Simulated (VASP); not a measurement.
# VSe2: pressure against volume, fitted and tested on a withheld row

The database entry behind the starting cell differs from later determinations by our own check (c about 0.5 % long), so it need not match the best structure at ambient conditions.

System: VSe2, 1 V and 2 Se in the cell, space group P-3m1. From the study “VSe2: structure and properties in VASP”.

Method: r2SCAN, spin-polarised from a ferromagnetic start; plane waves and PAW (V_sv, Se) (VASP 6.6.1). Settings shared by all rows: PAW datasets (V_sv, Se), PAW release PBE 64, 8×8×4 k-mesh, ENCUT 400 eV, ISMEAR 0, SIGMA 0.05 eV, starting moments 1.329 -0.148 -0.148 μB. The run is spin-polarised, with a total moment of 1.05 μB a cell. Of 4 collinear starts at r2SCAN, the lowest ends ferromagnetic, by a margin too small to settle the order. Spin-orbit coupling is left out; it would split some degenerate bands. The k-sampling is coarse for a metal, so the Fermi level, moments, pressures and the shape of the cell carry errors. Only a few collinear orders were tried, on the cell as listed. The bonds form layers, and without a dispersion term the spacing between them, and what depends on it, is unreliable. No search among competing phases was made, and a listed structure need not be the one stable at ambient conditions. All values are for a static lattice at zero temperature.

Each row is one run; the cell is scaled evenly and the fractional positions agree within 0.0002.

The table, with one value held back:

```csv
volume (Å³/atom),pressure (GPa)
20.004,6.09
20.429,3.88
20.855,?
21.28,0.01
21.706,-1.59
22.132,-3.03
22.557,-4.31
```

**Question.** What pressure should the row at volume = 20.855 Å³/atom hold? Fit a suitable law to the other rows.

**Law.** The bulk modulus is B = −dP/d ln V, and it changes with volume, so the pressure is fitted as a parabola in u = ln(V/21.28). In symbols, P = c0 + c1 u + c2 u², with pressure in GPa.

**Fit.** Least squares on 6 rows gives c0 = 0.028945, c1 = -85.904 and c2 = 197.773.

```csv
volume (Å³/atom),u,computed,fit,computed − fit
20.004,-0.061835,6.09,6.097,-0.007
20.429,-0.040812,3.88,3.864,0.016
21.28,0,0.01,0.029,-0.019
21.706,0.019821,-1.59,-1.596,0.006
22.132,0.039257,-3.03,-3.039,0.009
22.557,0.058278,-4.31,-4.306,-0.004
```

At V = 21.28, where u = 0, the slope gives B = −dP/d ln V = 85.9 GPa. The fit crosses zero pressure at u = 3.4e-4, V = 21.29 Å³/atom.

Shape and fractional positions are held, so this modulus can lie above that of a cell free to relax.

**Prediction.** At volume = 20.855 Å³/atom, u = -0.020174, so the law predicts 1.842 GPa. The computed value is 1.82 GPa, 0.022 below the prediction (1.2 % of it). The row lies between fitted rows, so this is an interpolation. The miss is 2 times the rms residual of the fit, 0.011.

Measured cost of this study's runs, whether or not they are used above (VASP, SCF, r2SCAN, spin-polarised, VSe2, 3 atoms, k-mesh 8×8×4, cutoff 400 eV): 7 runs, 28 to 40 s each, on 8 MPI ranks of AMD EPYC 9R45 (Zen 5), shared host.

[Lines on the potential files, build, host, timing and source positions are cut from VASP's logs without a mark.]

[Logs are printed without paths, hosts, clocks, repeated set-up lines and the standing remarks that a program may print on its own settings, such as how far it seeks lower states.]

[Hosts, paths, dates, database ids (printed as entryN), source tags and the programs' standing remarks are cut or masked in the printed files.]

[A measured line is paired with the nearest computed mode of its activity, which favours agreement.]

[In band tables of VASP the shares of atoms and orbitals are scaled to a sum of 1 inside the atoms' spheres.]
